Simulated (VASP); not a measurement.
# SrB6 (Pm-3m) in VASP: notebook

SrB6 is run at these levels: r2SCAN; tasks: single point, relaxation of cell and atoms.

Everything below comes from runs of VASP 6.6.1. Logs are shortened: lines on timing, memory, paths and dates and some standing lists are left out, and cuts for length are marked.

## Step 1: The cell of the first run

It takes space group Pm-3m (No. 221, cubic). Conventional cell: a = 4.270 Å, b = 4.270 Å, c = 4.270 Å, α = 90.00°, β = 90.00°, γ = 90.00°. Sr (site symmetry m-3m) has 24 B at 3.14 Å within 4.1 Å. Within 2.3 Å of B (site symmetry 4mm) lie 5 B at 1.75 to 1.78 Å.

## Step 2: Single point, r2SCAN

Input file POSCAR:

```
SrB6
1.0
    4.2700032100      0.0000000000      0.0000000000
    0.0000000000      4.2700032100      0.0000000000
    0.0000000000      0.0000000000      4.2700032100
Sr B
1 6
Direct
    0.0000000000      0.0000000000      0.0000000000
    0.5000000000      0.5000000000      0.2048297139
    0.5000000000      0.5000000000      0.7951702861
    0.2048297139      0.5000000000      0.5000000000
    0.7951702861      0.5000000000      0.5000000000
    0.5000000000      0.2048297139      0.5000000000
    0.5000000000      0.7951702861      0.5000000000
```

Input file INCAR.step1:

```
SYSTEM = SrB6
PREC = Accurate
ENCUT = 520
ISMEAR = -1
SIGMA = 0.02
LREAL = .FALSE.
LASPH = .TRUE.
NELM = 80
NBANDS = 23
GGA = PE
ALGO = Normal
EDIFF = 1E-4
LWAVE = .TRUE.
LCHARG = .FALSE.
```

Input file INCAR.step2:

```
SYSTEM = SrB6
PREC = Accurate
ENCUT = 520
EDIFF = 1E-6
ISMEAR = -1
SIGMA = 0.02
LREAL = .FALSE.
LASPH = .TRUE.
NELM = 80
ALGO = Normal
ISIF = 2
LWAVE = .FALSE.
LCHARG = .FALSE.
METAGGA = R2SCAN
LMIXTAU = .TRUE.
NBANDS = 23
ISTART = 1
```

Input file KPOINTS:

```
Automatic mesh
0
G
  8 8 8
  0 0 0
```

Potentials or basis: VASP PAW PBE potentials, release 64 (Sr_sv, B).

Command:

```bash
> cat potpaw_PBE.64/Sr_sv/POTCAR potpaw_PBE.64/B/POTCAR > POTCAR
> cp INCAR.step1 INCAR
> mpirun -np 1 vasp_std > vasp.out
> cp INCAR.step2 INCAR
> mpirun -np 1 vasp_std > vasp.out
```

OUTCAR:

```text
SYSTEM = SrB6
   PREC = Accurate
   ENCUT = 520
   EDIFF = 1E-6
   ISMEAR = -1
   LREAL = .FALSE.
   LASPH = .TRUE.
   NELM = 80
   ISIF = 2
   METAGGA = R2SCAN
   ISTART = 1

 ion  position               nearest neighbor table
   1  0.000  0.000  0.000-   2 3.14   3 3.14   4 3.14   5 3.14   6 3.14   7 3.14   4 3.14   5 3.14
                             6 3.14   7 3.14   2 3.14   3 3.14   4 3.14   5 3.14   4 3.14   5 3.14
   2  0.500  0.500  0.205-   3 1.75   4 1.78   5 1.78   6 1.78   7 1.78   1 3.14   1 3.14   1 3.14
                             1 3.14
   3  0.500  0.500  0.795-   2 1.75   4 1.78   5 1.78   6 1.78   7 1.78   1 3.14   1 3.14   1 3.14
                             1 3.14
   4  0.205  0.500  0.500-   5 1.75   3 1.78   2 1.78   6 1.78   7 1.78   1 3.14   1 3.14   1 3.14
                             1 3.14
   5  0.795  0.500  0.500-   4 1.75   3 1.78   2 1.78   6 1.78   7 1.78   1 3.14   1 3.14   1 3.14
                             1 3.14
   6  0.500  0.205  0.500-   7 1.75   3 1.78   4 1.78   5 1.78   2 1.78   1 3.14   1 3.14   1 3.14
                             1 3.14
   7  0.500  0.795  0.500-   6 1.75   3 1.78   4 1.78   5 1.78   2 1.78   1 3.14   1 3.14   1 3.14
                             1 3.14

  LATTYP: Found a simple cubic cell.
 ALAT       =     4.2700032100

  Lattice vectors:

 A1 = (   4.2700032100,   0.0000000000,   0.0000000000)
 A2 = (   0.0000000000,   4.2700032100,   0.0000000000)
 A3 = (   0.0000000000,   0.0000000000,   4.2700032100)

Analysis of symmetry for initial positions (statically):
=====================================================================
 Subroutine PRICEL returns:
 Original cell was already a primitive cell.

 Routine SETGRP: Setting up the symmetry group for a
 simple cubic supercell.

 Subroutine GETGRP returns: Found 48 space group operations
 (whereof 48 operations were pure point group operations)
 out of a pool of 48 trial point group operations.

The static configuration has the point symmetry O_h .

Analysis of symmetry for dynamics (positions and initial velocities):
=====================================================================
 Subroutine PRICEL returns:
 Original cell was already a primitive cell.

 Routine SETGRP: Setting up the symmetry group for a
 simple cubic supercell.

 Subroutine GETGRP returns: Found 48 space group operations
 (whereof 48 operations were pure point group operations)
 out of a pool of 48 trial point group operations.

The dynamic configuration has the point symmetry O_h .
[... 107 lines left out ...]
   ENCUT  =  520.0 eV  38.22 Ry    6.18 a.u.   7.94  7.94  7.94*2*pi/ulx,y,z
   NELM   =     80;   NELMIN=  2; NELMDL=  0     # of ELM steps
   EDIFF  = 0.1E-05   stopping-criterion for ELM
   LREAL  =      F    real-space projection
   EDIFFG = 0.1E-04   stopping-criterion for IOM
   NSW    =      0    number of steps for IOM
   IBRION =     -1    ionic relax: 0-MD 1-quasi-New 2-CG
   NFREE  =      0    steps in history (QN), initial steepest desc. (CG)
   ISIF   =      2    stress and relaxation
   ISYM   =      2    0-nonsym 1-usesym 2-fastsym
   POTIM  = 0.5000    time-step for ionic-motion
   TEBEG  =    0.0;   TEEND  =   0.0 temperature during run
   PSTRESS=    0.0 pullay stress
   NELECT =      28.0000    total number of electrons
   NUPDOWN=      -1.0000    fix difference up-down
   EMIN   =  10.00;   EMAX   =-10.00  energy-range for DOS
   EFERMI =   0.00;   METHOD = LEGACY
   ISMEAR =    -1;   SIGMA  =   0.02  broadening in eV -4-tet -1-fermi 0-gaus
   EFERMI_NEDOS =   21; number of points for ismear=-14 and -15
   IALGO  =     38    algorithm
   IMIX   =      4    mixing-type and parameters
     AMIX     =   0.40;   BMIX     =  1.00
     AMIX_MAG =   1.60;   BMIX_MAG =  1.00
  volume/ion in A,a.u.               =      11.12        75.06
  Fermi-wavevector in a.u.,A,eV,Ry     =   1.164214  2.200045 18.441243  1.355393
  Thomas-Fermi vector in A             =   2.300754
   LORBIT       =      0    0 simple, 1 ext, 2 COOP (PROOUT), +10 PAW based schemes
   METAGGA = R2SCAN    functional components
   LHFCALC =     F    Hartree Fock is set to
   AEXX    =    0.0000 exact exchange contribution
   IVDW    =     0    specifies the selected vdW correction
   LEPSILON=     F    determine dielectric tensor
   LRPA    =     F    only Hartree local field effects (RPA)
 non-spin polarized calculation
  energy-cutoff  :      520.00
  volume of cell :       77.85
 maximum number of plane-waves:      2176
 NGX is ok and might be reduce to    32
   NGX = 15   NGY = 15   NGZ = 15

 number of electron      27.9999999 magnetization

 Free energy of the ion-electron system (eV)
  ---------------------------------------------------
  ext. energy  EPLUGINS =         0.00000000
  ---------------------------------------------------
  free energy    TOTEN  =       -62.74290790 eV

  energy without entropy =      -62.74288027  energy(sigma->0) =      -62.74289408

 E-fermi :   4.1477     XC(G=0): -11.0478

 val. band max:        4.0536185401   @ k =   0.5000   0.0000   0.0000
 cond. band min:       4.2392497030   @ k =   0.5000   0.0000   0.0000
 fundamental gap:      0.1856311629
 Fermi energy:         4.1476625369

 k-point     1 :       0.0000    0.0000    0.0000
  band No.  band energies     occupation
      1     -32.2528      2.00000
      2     -13.6448      2.00000
      3     -13.6448      2.00000
      4     -13.6448      2.00000
      5     -10.7403      2.00000
      6      -2.6101      2.00000
[... 613 lines left out ...]
     22      12.4050      0.00000
     23      12.5412      0.00000

 [... further k-points ...]
[... 5 lines left out ...]
  --------------------------------------------------------------------------------------
  -------------------------------------------------------------------------------------
  Total       -3.7288553     -3.7288553     -3.7288553      0.0000000      0.0000000      0.0000000
  in kB      -76.7364161    -76.7364161    -76.7364161      0.0000000      0.0000000      0.0000000
  external PRESSURE =     -76.7364161 kB  Pullay stress =       0.0000000 kB

 VOLUME and BASIS-vectors are now :
 -----------------------------------------------------------------------------
  energy-cutoff  :      520.00
  volume of cell :       77.85
      direct lattice vectors                 reciprocal lattice vectors
     4.270003210  0.000000000  0.000000000     0.234191861  0.000000000  0.000000000
     0.000000000  4.270003210  0.000000000     0.000000000  0.234191861  0.000000000
     0.000000000  0.000000000  4.270003210     0.000000000  0.000000000  0.234191861

 POSITION                                       TOTAL-FORCE (eV/Angst)
 -----------------------------------------------------------------------------------
      0.00000      0.00000      0.00000        -0.000000      0.000000      0.000000
      2.13500      2.13500      0.87462        -0.000000      0.000000     -0.018287
      2.13500      2.13500      3.39538        -0.000000      0.000000      0.018287
      0.87462      2.13500      2.13500        -0.018287      0.000000      0.000000
      3.39538      2.13500      2.13500         0.018287      0.000000      0.000000
      2.13500      0.87462      2.13500        -0.000000     -0.018287      0.000000
      2.13500      3.39538      2.13500        -0.000000      0.018287      0.000000
 -----------------------------------------------------------------------------------
    total drift:                               -0.000000     -0.000000      0.000000

  FREE ENERGIE OF THE ION-ELECTRON SYSTEM (eV)
  ---------------------------------------------------
  free  energy   TOTEN  =       -62.7429078975 eV

  energy  without entropy=      -62.7428802653  energy(sigma->0) =      -62.74289408
```

OUTCAR.step1:

```text
SYSTEM = SrB6
   PREC = Accurate
   ENCUT = 520
   ISMEAR = -1
   LREAL = .FALSE.
   LASPH = .TRUE.
   NELM = 80
[... 870 lines left out ...]
      3.39538      2.13500      2.13500         0.087262     -0.000000      0.000000
      2.13500      0.87462      2.13500        -0.000000     -0.087262     -0.000000
      2.13500      3.39538      2.13500         0.000000      0.087262      0.000000
 -----------------------------------------------------------------------------------
    total drift:                               -0.000000     -0.000000      0.000000

  FREE ENERGIE OF THE ION-ELECTRON SYSTEM (eV)
  ---------------------------------------------------
  free  energy   TOTEN  =       -44.9329346360 eV

  energy  without entropy=      -44.9328025574  energy(sigma->0) =      -44.93286860
```

OSZICAR.step1:

```text
N       E                     dE             d eps       ncg     rms          rms(c)
DAV:   1     0.834932492851E+02    0.83493E+02   -0.13299E+04  1610   0.112E+03
DAV:   2    -0.441313807823E+02   -0.12762E+03   -0.12228E+03  2108   0.221E+02
DAV:   3    -0.491838144428E+02   -0.50524E+01   -0.50291E+01  2621   0.385E+01
DAV:   4    -0.492609027300E+02   -0.77088E-01   -0.77007E-01  2292   0.370E+00
DAV:   5    -0.492620067426E+02   -0.11040E-02   -0.11039E-02  2336   0.427E-01    0.122E+01
DAV:   6    -0.456144306034E+02    0.36476E+01   -0.42664E+00  2013   0.104E+01    0.865E+00
DAV:   7    -0.449288030175E+02    0.68563E+00   -0.37067E+00  2208   0.890E+00    0.580E+00
DAV:   8    -0.449410051479E+02   -0.12202E-01   -0.59770E-01  1958   0.371E+00    0.200E+00
DAV:   9    -0.449385861360E+02    0.24190E-02   -0.11810E-01  2090   0.163E+00    0.123E+00
DAV:  10    -0.449328232893E+02    0.57628E-02   -0.21079E-02  2030   0.727E-01    0.229E-01
DAV:  11    -0.449329557649E+02   -0.13248E-03   -0.24089E-03  2295   0.235E-01    0.109E-01
DAV:  12    -0.449329346360E+02    0.21129E-04   -0.17810E-04  1661   0.672E-02
   1 F= -.44932935E+02 E0= -.44932869E+02  d E =-.132079E-03
```

Wall time 3.8 min (1 thread of Intel Xeon 8259CL, shared host); peak memory 0.22 GiB.

What came out:

```
Free energy            : -62.7429 eV
Pressure               : -7.7 GPa
Largest force          : 0.018 eV/Å
Band gap on the k mesh : 0.19 eV
```

Forces on the atoms (eV/Å):
```
Sr   0.000  0.000  0.000
B    0.000  0.000 -0.018
B    0.000  0.000  0.018
B   -0.018  0.000  0.000
B    0.018  0.000  0.000
B    0.000 -0.018  0.000
B    0.000  0.018  0.000
```

Levels at points of the mesh, in eV from the valence-band top:
| k point | band 11 | band 12 | band 13 | band 14 | band 15 | band 16 | band 17 | band 18 |
| --- | --- | --- | --- | --- | --- | --- | --- | --- |
| (0.00, 0.00, 0.00) | -5.47 | -0.34 | -0.34 | -0.34 | 2.98 | 2.98 | 2.98 | 4.31 |
| (0.50, 0.00, 0.00) | -2.16 | -2.16 | -1.67 | 0.00 | 0.19 | 3.73 | 3.73 | 4.64 |
| (0.50, 0.50, 0.00) | -2.64 | -2.64 | -1.38 | -1.38 | 3.52 | 3.52 | 5.27 | 5.48 |
| (0.50, 0.50, 0.50) | -3.84 | -1.00 | -1.00 | -1.00 | 5.23 | 5.82 | 6.86 | 6.86 |

Caveat: the cell stands under tension; the PAW data sets were made with another functional, which shifts forces and pressure a little. A k mesh can miss the band edges.

## Step 3: Relaxation of cell and atoms, r2SCAN

This run uses another cell than the first one, of 10.51 Å³/atom.

Input file POSCAR:

```
SrB6
1.0
    4.1900000000      0.0000000000      0.0000000000
    0.0000000000      4.1900000000      0.0000000000
    0.0000000000      0.0000000000      4.1900000000
Sr B
1 6
Direct
    0.0000000000      0.0000000000      0.0000000000
    0.5000000000      0.5000000000      0.2070000000
    0.5000000000      0.5000000000      0.7930000000
    0.2070000000      0.5000000000      0.5000000000
    0.7930000000      0.5000000000      0.5000000000
    0.5000000000      0.2070000000      0.5000000000
    0.5000000000      0.7930000000      0.5000000000
```

Input file INCAR.step1:

```
SYSTEM = SrB6
PREC     = Accurate       ! precision mode
ENCUT    = 600            ! plane-wave cutoff, eV
ISMEAR   = -1             ! smearing method
SIGMA    = 0.02           ! smearing width, eV
LREAL    = .FALSE.        ! projectors in reciprocal space
LASPH    = .TRUE.         ! aspherical terms in the spheres
NELM     = 80             ! most SCF steps
GGA      = PE             ! functional
ALGO     = Normal         ! electronic algorithm
EDIFF    = 1E-4           ! SCF threshold, eV
LWAVE    = .TRUE.         ! write WAVECAR
LCHARG   = .FALSE.        ! write CHGCAR
```

Input file INCAR.step2:

```
SYSTEM = SrB6
PREC     = Accurate       ! precision mode
ENCUT    = 600            ! plane-wave cutoff, eV
EDIFF    = 1E-6           ! SCF threshold, eV
ISMEAR   = -1             ! smearing method
SIGMA    = 0.02           ! smearing width, eV
LREAL    = .FALSE.        ! projectors in reciprocal space
LASPH    = .TRUE.         ! aspherical terms in the spheres
NELM     = 80             ! most SCF steps
ALGO     = Normal         ! electronic algorithm
ISIF     = 3              ! what is computed and relaxed
LWAVE    = .FALSE.        ! write WAVECAR
LCHARG   = .FALSE.        ! write CHGCAR
METAGGA  = R2SCAN         ! meta-GGA
LMIXTAU  = .TRUE.       
IBRION   = 2              ! ionic algorithm
NSW      = 80             ! ionic steps
EDIFFG   = -0.01          ! ionic threshold
ISTART   = 1
```

Input file KPOINTS:

```
Automatic mesh
0
G
  6 6 6
  0 0 0
```

Potentials or basis: VASP PAW PBE potentials, release 64 (Sr_sv, B).

Command:

```bash
> cat potpaw_PBE.64/Sr_sv/POTCAR potpaw_PBE.64/B/POTCAR > POTCAR
> cp INCAR.step1 INCAR
> mpirun -np 1 vasp_std > vasp.out
> cp INCAR.step2 INCAR
> mpirun -np 1 vasp_std > vasp.out
```

Wall time 12 min (1 thread of Intel Xeon 8259CL, shared host); peak memory 0.25 GiB.

It converged, with:

| Property | Result |
| --- | --- |
| Free energy | -62.8508 eV |
| Relaxed volume | 10.51 Å³/atom |
| Relaxed cell | a = 4.190 Å, b = 4.190 Å, c = 4.190 Å, α = 90.00°, β = 90.00°, γ = 90.00° |
| Space group after relaxing (to 0.1 Å) | Pm-3m (No. 221) |
| Energy gained by relaxing | 5.8 meV/atom |
| Ionic steps | 5 |
| Pressure after relaxing | 0.1 GPa |
| Largest force after relaxing | 0.007 eV/Å |
| Band gap on the k mesh | 0.01 eV |

Forces on the atoms (eV/Å):
```
Sr   0.000  0.000  0.000
B    0.000  0.000 -0.007
B    0.000  0.000  0.007
B   -0.007  0.000  0.000
B    0.007  0.000  0.000
B    0.000 -0.007  0.000
B    0.000  0.007  0.000
```

The path:
```csv
step,energy change (eV),largest force (eV/Å),pressure (GPa),volume (Å³)
1,0.0000,0.8962,1.41,73.56
2,0.1072,1.6615,-3.32,74.55
3,-0.0403,0.0045,-0.62,73.90
4,-0.0403,0.0202,-0.58,73.89
5,-0.0409,0.0066,0.13,73.54
```

Final structure:
```cif
data_structure
_symmetry_space_group_name_H-M 'P 1'
_symmetry_Int_Tables_number 1
_cell_length_a 4.1896
_cell_length_b 4.1896
_cell_length_c 4.1896
_cell_angle_alpha 90.000
_cell_angle_beta 90.000
_cell_angle_gamma 90.000
_cell_volume 73.54
loop_
_atom_site_label
_atom_site_type_symbol
_atom_site_fract_x
_atom_site_fract_y
_atom_site_fract_z
_atom_site_occupancy
Sr1 Sr 0.00000 0.00000 0.00000 1
B1 B 0.50000 0.50000 0.20329 1
B2 B 0.50000 0.50000 0.79671 1
B3 B 0.20329 0.50000 0.50000 1
B4 B 0.79671 0.50000 0.50000 1
B5 B 0.50000 0.20329 0.50000 1
B6 B 0.50000 0.79671 0.50000 1
```

Levels at points of the mesh, in eV from the valence-band top:
```tsv
k point	band 10	band 11	band 12	band 13	band 14	band 15	band 16	band 17	band 18
(0.00, 0.00, 0.00)	-5.67	-5.67	-0.36	-0.36	-0.36	2.93	2.93	2.93	4.37
(0.50, 0.00, 0.00)	-5.27	-2.29	-2.29	-1.80	0.00	0.01	3.80	3.80	4.94
(0.50, 0.50, 0.00)	-4.89	-2.83	-2.83	-1.49	-1.49	3.59	3.59	5.54	5.63
(0.50, 0.50, 0.50)	-4.02	-4.02	-1.08	-1.08	-1.08	5.52	6.11	7.15	7.15
```

Caveat: the PAW data sets were made with another functional, which shifts forces and pressure a little.
